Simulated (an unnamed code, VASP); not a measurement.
# Cross-check of Te2Mo between VASP and the unnamed code, part 3 of 3

One calculation is typed for both programs; each brings its own data sets. How far apart do they land? The cell is taken from a series of runs on this material, whose earlier steps may have relaxed, scaled, displaced or heated it; both programs get it as it stands.

VASP 6.6.1 and the unnamed code.

So far: The starting structure; VASP: zone-centre phonons, LDA.

In doubt: the program warns that the response may not be converged on this k-mesh, which bears on the force constants and all frequencies.

### 3. The unnamed code: zone-centre phonons, LDA

Level of this step: the unnamed code beside VASP: Kohn-Sham DFT, plane waves, LDA (unnamed code).

The unnamed code runs on its default PAW (the set named soft_2) files.

The same cell, functional (in two slightly different forms) and mesh now go to the unnamed code, which takes its cutoff from its data sets.

input.yaml reads:

```yaml
crystal:
  lattice:
    - [3.4860873015, 0.0, 0.0]
    - [-1.743043651, 3.0190401627, 0.0]
    - [0.0, 0.0, 13.747037604]
  atoms:
    - { symbol: Te, position: [0.3333333333, 0.6666666667, 0.6188870053] }
    - { symbol: Te, position: [0.6666666667, 0.3333333333, 0.1188870053] }
    - { symbol: Te, position: [0.3333333333, 0.6666666667, 0.8811129947] }
    - { symbol: Te, position: [0.6666666667, 0.3333333333, 0.3811129947] }
    - { symbol: Mo, position: [0.3333333333, 0.6666666667, 0.25] }
    - { symbol: Mo, position: [0.6666666667, 0.3333333333, 0.75] }
kpoints:
  mp_grid: { grid: [9, 9, 2] }
hamiltonian:
  xc: lda
scf:
  occupations: { method: fixed }
output:
  eigenvalues: true
phonons:
  method: dfpt
  dielectric: true
  rigid_motions: translations
```

Command:

```console
dft run input.yaml --threads 4 --pin off --max-ram 16384MiB --backend cpu --events-out ev --progress --plain --runs-dir out
```

Numbers of over 12 decimals in the logs are rounded to 6 here.

Log:

```text
Engine: dft, x86_64-unknown-linux-gnu
Pseudopotentials: kind: paw
Pseudopotential: Te, paw, valence charge 16, recommended cutoff 420 eV (normal), Te.paw
Pseudopotential: Mo, paw, valence charge 14, recommended cutoff 420 eV (normal), Mo.paw
Functional definition: SPW92
  exchange = slater_x
  correlation = pw_c
Crystal: 6 atoms, lattice volume = 144.683 Å³
Basis set: ecut = 420 eV, 2823 PW (Γ), exchange–correlation on 48×48×192 points (8 copies of the dense FFT grid, shifted against one another)
Bands: 56, of which v1, the nominal top of the filled ones, is band 46 counted from 1 (45 counted from 0)
Symmetry: 24 space group operations
k-points: 50 of 162 (irreducible under 2 space group operations, time reversal used)
Non-local potential: Te, projectors of the file, l = 0: 2, l = 1: 2, l = 2: 2, l = 3: 2
Non-local potential: Mo, projectors of the file, l = 0: 3, l = 1: 2, l = 2: 2, l = 3: 1
PAW form: soft (Blöchl's): semilocal exchange-correlation on the pseudo side does not see the compensation charge
PAW frozen core: Te, regenerated for the run's functional, and the local potential with it (the file was generated under x = pbe(κ = 0.804, μ = 0.219515), c = pbe(β = 0.066725))
PAW frozen core: Mo, regenerated for the run's functional, and the local potential with it (the file was generated under x = pbe(κ = 0.804, μ = 0.219515), c = pbe(β = 0.066725))
PAW one-centre angular grid: Te, 590 points (default); XC on 64 Gauss nodes
PAW one-centre angular grid: Mo, 590 points (default); XC on 64 Gauss nodes
Initial density: superposition of atomic densities (neutral atoms: chi_scale 0, normalization atom), corrected by the library's trained network
Initial wavefunctions: pseudopotential atomic-orbital guess
Functional: x = slater, c = lda
SCF iter   1: F=—  HF=-36996.256861 eV  |F-HF|=—  |Δ(HF+E_count)|=         —  Δρ=7.63e-3  dr2=6.97e-2  ethr=1.77e-3  ⟨swp⟩=5.1  Hψ=8772  notcnv=0  defer=344
preconditioner: auto → Resta (q_TF=auto, 2.530 Å⁻¹)  ε∞=6.9  [insulator: Δε(μ)=0.698 eV  Ē_g=7.613 eV  n_scr=52 (ndim 8)  ℏωp=18.5 eV  f_vac=0.014  ε∞_Penn≈6.9]
SCF iter   2: F=—  HF=-36996.250679 eV  |F-HF|=—  |Δ(HF+E_count)|=   6.18e-3  Δρ=3.99e-3  dr2=1.78e-2  ethr=7.57e-5  ⟨swp⟩=2.4  Hψ=3846  notcnv=0  defer=395
SCF iter   3: F=—  HF=-36996.249207 eV  |F-HF|=—  |Δ(HF+E_count)|=   1.47e-3  Δρ=2.20e-3  dr2=4.87e-3  ethr=1.94e-5  ⟨swp⟩=2.1  Hψ=3269  notcnv=0  defer=398
SCF iter   4: F=—  HF=-36996.248864 eV  |F-HF|=—  |Δ(HF+E_count)|=   3.43e-4  Δρ=3.23e-4  dr2=1.42e-4  ethr=5.30e-6  ⟨swp⟩=2.1  Hψ=3158  notcnv=0  defer=398
SCF iter   5: F=—  HF=-36996.248862 eV  |F-HF|=—  |Δ(HF+E_count)|=   1.36e-6  Δρ=7.65e-5  dr2=8.01e-6  ethr=1.55e-7  ⟨swp⟩=2.0  Hψ=3560  notcnv=0  defer=272
SCF iter   6: F=—  HF=-36996.248859 eV  |F-HF|=—  |Δ(HF+E_count)|=   3.02e-6  Δρ=1.81e-5  dr2=6.66e-7  ethr=8.71e-9  ⟨swp⟩=2.5  Hψ=3760  notcnv=0  defer=194
SCF iter   7: F=—  HF=-36996.248859 eV  |F-HF|=—  |Δ(HF+E_count)|=   1.10e-7  Δρ=6.32e-6  dr2=8.93e-8  ethr=7.24e-10  ⟨swp⟩=2.6  Hψ=4718  notcnv=0  defer=193
SCF iter   8: F=—  HF=-36996.248859 eV  |F-HF|=—  |Δ(HF+E_count)|=  8.51e-10  Δρ=1.25e-6  dr2=2.75e-9  ethr=9.71e-11  ⟨swp⟩=3.0  Hψ=5036  notcnv=0  defer=191
SCF iter   9: F=—  HF=-36996.248859 eV  |F-HF|=—  |Δ(HF+E_count)|=  1.53e-10  Δρ=3.02e-7  dr2=1.60e-10  ethr=2.99e-12  ⟨swp⟩=2.2  Hψ=4357  notcnv=0  defer=191
SCF iter  10: F=-36996.248859 eV  HF=-36996.248859 eV  |F-HF|=1.46e-11  |Δ(HF+E_count)|=  1.46e-11  Δρ=6.65e-8  dr2=6.32e-12  ethr=1.00e-12  ⟨swp⟩=14.1  Hψ=16085  notcnv=0
SCF 1 converged in 10 iterations: F = -36996.248859 eV  dr2 = 6.32e-12
  greatest PAW one-centre occupation: 0.999 electrons in one spin orbital (limit 2), on the Te atom at site 3 (counted from 0), in its partial waves of l = 2
NSCF: frozen V_eff on 4 k-points
DFPT response loops at Γ: preconditioner auto → Resta (q_TF=auto, 2.530 Å⁻¹)  ε∞=9.3 (no band partly filled); β = 1.00, the filter's whole step (`scf.mixing.beta` (0.50) is not read by the response loops at its default; to damp them type it under 1.00, their step now; it binds the ground state too); Broyden in place of MSR1
── the response to a field inside a basis, on 14×14×4 k-points: an SCF that follows is theirs, and a resumed run solves both again ──
Bands: 47, of which v1, the nominal top of the filled ones, is band 46 counted from 1 (45 counted from 0)
k-points: 112 of 784 (irreducible under 8 space group operations)
Initial density: handed on by an earlier stage of this run
Initial wavefunctions: pseudopotential atomic-orbital guess (no wavefunctions were taken with the density)
Eigensolver: Dense (112 Hₖ)
SCF iter   1: F=—  HF=-36996.025686 eV  |F-HF|=—  |Δ(HF+E_count)|=         —  Δρ=3.18e-4  dr2=7.81e-5  ethr=1.00e-1
preconditioner: auto → Resta (q_TF=auto, 2.530 Å⁻¹)  ε∞=10.9  [insulator: Δε(μ)=0.669 eV  Ē_g=5.887 eV  n_scr=52 (ndim 8)  ℏωp=18.5 eV  f_vac=0.011  ε∞_Penn≈10.9]
SCF iter   2: F=—  HF=-36996.025688 eV  |F-HF|=—  |Δ(HF+E_count)|=   1.75e-6  Δρ=1.84e-4  dr2=3.18e-5  ethr=8.49e-8
SCF iter   3: F=—  HF=-36996.025689 eV  |F-HF|=—  |Δ(HF+E_count)|=   9.95e-7  Δρ=3.38e-5  dr2=2.27e-6  ethr=3.46e-8
SCF iter   4: F=—  HF=-36996.025688 eV  |F-HF|=—  |Δ(HF+E_count)|=   1.50e-7  Δρ=2.13e-5  dr2=2.09e-6  ethr=2.47e-9
SCF iter   5: F=-36996.025688 eV  HF=-36996.025688 eV  |F-HF|=3.07e-9  |Δ(HF+E_count)|=   2.33e-7  Δρ=6.35e-6  dr2=5.81e-8  ethr=2.27e-9
SCF 1 converged in 5 iterations: F = -36996.025688 eV  dr2 = 5.81e-8
  greatest PAW one-centre occupation: 0.999 electrons in one spin orbital (limit 2), on the Te atom at site 1 (counted from 0), in its partial waves of l = 2
DFPT response loops at Γ: preconditioner auto → Resta (q_TF=auto, 2.530 Å⁻¹)  ε∞=9.5 (no band partly filled); β = 1.00, the filter's whole step (`scf.mixing.beta` (0.50) is not read by the response loops at its default; to damp them type it under 1.00, their step now; it binds the ground state too); Broyden in place of MSR1
WARN: field response: ε∞ stands inside a basis, on 14×14×4 points; the force constants stand on the 9×9×2 k-mesh, whose period is 11.93 times the interband length at k = (0.1111, 0.2222, 0.0000), direct gap 1.527 eV, under 14: take them and everything formed from them as unconverged, and compare with a denser kpoints.mp_grid
SCF converged after 10 iterations
Free energy (F): -36996.248859 eV
Harris-Foulkes:  -36996.248859 eV  (|F-HF|=1.46e-11)
Internal energy: -36996.248859 eV  (E = F + TS)
E sigma→0 (E₀):  -36996.248859 eV
Fermi energy:    12.803489 eV
--- Per-component energies (eV) ---
  E_band       = -1113.032638
  E_kinetic    = 1617.689212
  E_local      = -7092.555423  (includes V_loc(G=0)·N_el)
  E_nonlocal   = -920.347912
  E_hartree    = 3995.803949
  E_xc         = -863.665146
  E_vxc        = -881.283313  (∫ρ·V_xc dr)
  E_paw        = -24221.263768  (= ΣΔE_a)
  E_vpaw       = -1828.142478  (= ΣTr[D̂ρ^β])
  E_aug_tail   = -0.000715  (compensation charges beyond the density's cutoff)
  E_ewald      = -9515.569334
  E_core_change = 3.660277  (= ΣΔE_core)
  E_smearing   = -0.000000  (= −TS)
  E_closure    = -0.000000  (closes the sum)
  Σ components = -36996.248859   (vs F -36996.248859, Δ=0.00e0)
--- Band table (eV; the first three rows and the last of 50) ---
  k-point 0: bands = [... 42 lower, 11.7770, 11.7770, 12.5749, 12.8035, 15.7293, 15.7293, 15.8917, 15.8917, ... 6 higher]
  k-point 1: bands = [... 42 lower, 11.7556, 11.7556, 12.7434, 12.7434, 15.7698, 15.7698, 15.7698, 15.7698, ... 6 higher]
  k-point 2: bands = [... 42 lower, 11.6770, 11.7143, 12.6015, 12.7629, 15.2100, 15.2178, 15.2706, 15.3545, ... 6 higher]
  k-point 49: bands = [... 42 lower, 11.2825, 11.2825, 12.1693, 12.1693, 13.8547, 13.8547, 14.4189, 14.4189, ... 6 higher]
--- Phonons (Γ-DFPT): 4 representative perturbations + reference, on 50 of 162 k-points (Σ response iterations 13) ---
  k mesh reduced under 2 symmetry operations, with k and −k counted as one. Each operation leaves every solved perturbation unchanged. A smaller set is not considered because the run solves the response to a homogeneous field
  ASR residual: 3.161e-4 → 0.000e0 eV/Å²; symmetrization residual: 4.064e-5 eV/Å²
  ASR residual per site (eV/Å²): 6.73e-5 6.73e-5 6.73e-5 6.73e-5 3.16e-4 3.16e-4
  Γ frequencies (cm⁻¹): 0.00 0.00 0.00 28.91 28.91 39.98 117.23 117.23 119.51 119.51 171.49 175.34 235.82 235.82 235.91 235.91 284.82 290.89
  ε∞ (high-frequency dielectric tensor):
       20.269328    -0.000000     0.000000
       -0.000000    20.269328     0.000000
        0.000000     0.000000    12.198684
  ε⁰ (static dielectric tensor: ions relaxed, cell fixed):
       22.107571    -0.000000    -0.000000
       -0.000000    22.107571     0.000000
       -0.000000     0.000000    12.621326
  ε⁰ − ε∞ (ionic part):
        1.838243    -0.000000    -0.000000
       -0.000000     1.838243     0.000000
       -0.000000     0.000000     0.422642
  softest optical mode at Γ: 28.91 cm⁻¹; the repairs (sum rule, projections) moved no ω² at Γ by more than (1.72 cm⁻¹)²
  Born effective charges Z* (e; rows j = field, columns β = displacement):
    site 0:
         1.61861   -0.00000   -0.00000
        -0.00000    1.61861   -0.00000
         0.00000   -0.00000    0.93739
    site 1:
         1.61861   -0.00000    0.00000
        -0.00000    1.61861    0.00000
        -0.00000    0.00000    0.93739
    site 2:
         1.61861   -0.00000   -0.00000
        -0.00000    1.61861    0.00000
        -0.00000   -0.00000    0.93739
    site 3:
         1.61861   -0.00000    0.00000
        -0.00000    1.61861   -0.00000
         0.00000   -0.00000    0.93739
    site 4:
        -3.23723    0.00000   -0.00000
         0.00000   -3.23723   -0.00000
         0.00000   -0.00000   -1.87478
    site 5:
[...]
Z* charge neutrality: 1.542e-2 e pre-enforcement
  solved inside a basis spanned on kpoints, on 14×14×4 k-points, its susceptibility summed on 16×16×4: ε∞ is read to err by 8.0e-2, Z* by 2.3e-2 e (field_mesh: kpoints solves on kpoints); Z* is corrected for what the basis lacks
  optical modes at Γ without the LO–TO term, one row a degenerate level:
      ω (cm⁻¹)  modes    IR ((D/Å)²/amu)
[...]
optical modes at Γ + LO–TO along q̂ = [1.0000, 0.0000, 0.0000]:
      ω (cm⁻¹)  modes    IR ((D/Å)²/amu)
[...]
optical modes at Γ + LO–TO along q̂ = [0.0000, 1.0000, 0.0000]:
      ω (cm⁻¹)  modes    IR ((D/Å)²/amu)
[...]
optical modes at Γ + LO–TO along q̂ = [0.0000, 0.0000, 1.0000]:
      ω (cm⁻¹)  modes    IR ((D/Å)²/amu)
[...]
117.23      2             0.0000
        119.51      2             0.0000
        171.49      1             0.0000
        175.34      1             0.0000
        235.82      2            13.8687
        235.91      2             0.0000
        289.71      1             2.3257
        290.89      1             0.0000
```

Wall time 2.2 min (4 threads of Intel Xeon 6975P-C (Granite Rapids), shared host); peak memory 2.1 GiB.

The column dr2 measures how far the density is from self-consistency, as an energy; F and HF (Harris–Foulkes) agree once it is small.

### 4. Differences

Known differences besides the potentials themselves: fixed occupations in the unnamed code, narrow Gaussian smearing in VASP; VASP's response is taken on the typed mesh, the unnamed code refines its own for the field response alone; the data sets hold 92 valence electrons in the unnamed code (on its default PAW (the set named soft_2) files) and 52 in VASP; the cutoff is 420 eV in the unnamed code and 500 eV in VASP; VASP's log shows a relativistic correction to its local exchange, the unnamed code's none. Total energies have different zeros and are not compared.

Compared:

```csv
quantity,unnamed code,VASP,difference
ε∞ xx,20.27,20.39,-0.61 %
ε∞ yy,20.27,20.39,-0.61 %
ε∞ zz,12.20,12.57,-2.99 %
Born charge of Te1 (mean of the diagonal) (e),1.39,1.41,-0.02
Born charge of Mo5 (mean of the diagonal) (e),-2.78,-2.82,+0.04
optical mode 1 to 2 (cm⁻¹),28.9,29.1,-0.2
optical mode 3 (cm⁻¹),40.0,39.1,+0.9
optical mode 4 to 5 (cm⁻¹),117.2,117.3,-0.04 %
optical mode 6 to 7 (cm⁻¹),119.5,119.9,-0.31 %
optical mode 8 (cm⁻¹),171.5,172.4,-0.51 %
optical mode 9 (cm⁻¹),175.3,176.1,-0.43 %
optical mode 10 to 13 (cm⁻¹),235.8,235.9,-0.05 %
optical mode 14 (cm⁻¹),284.8,285.7,-0.30 %
optical mode 15 (cm⁻¹),290.9,292.3,-0.50 %
```

Modes are paired by rising frequency, not by their patterns, so a pair may set unlike modes beside each other; they are those without the splitting of longitudinal modes.

### 5. Outcome

```json
{
  "r.m.s. difference of the optical zone-centre modes, each program's sorted by frequency (zone-centre phonons, LDA)": "0.60 cm⁻¹",
  "difference in ε∞ zz (zone-centre phonons, LDA)": "-3.0 %"
}
```

In words: The r.m.s. difference of the optical zone-centre modes, each program's sorted by frequency is 0.60 cm⁻¹ (zone-centre phonons, LDA). The data sets hold unlike numbers of valence electrons (92 in the unnamed code and 52 in VASP), so part of the differences may come from the potentials. Among the rows given in per cent, the largest difference of the zone-centre phonons, LDA pair is in ε∞ zz, -3.0 %. How closely two codes agree says nothing of how well the functional describes the real material.

[Lines on the potential files, build, host, timing and source positions are cut from VASP's logs without a mark.]

[Logs are printed without paths, hosts, clocks, repeated set-up lines and the standing remarks that a program may print on its own settings, such as how far it seeks lower states.]

[Hosts, paths, dates, database ids (printed as entryN), source tags and the programs' standing remarks are cut or masked in the printed files.]

[VASP runs that did not converge can be left out without a line of their own.]
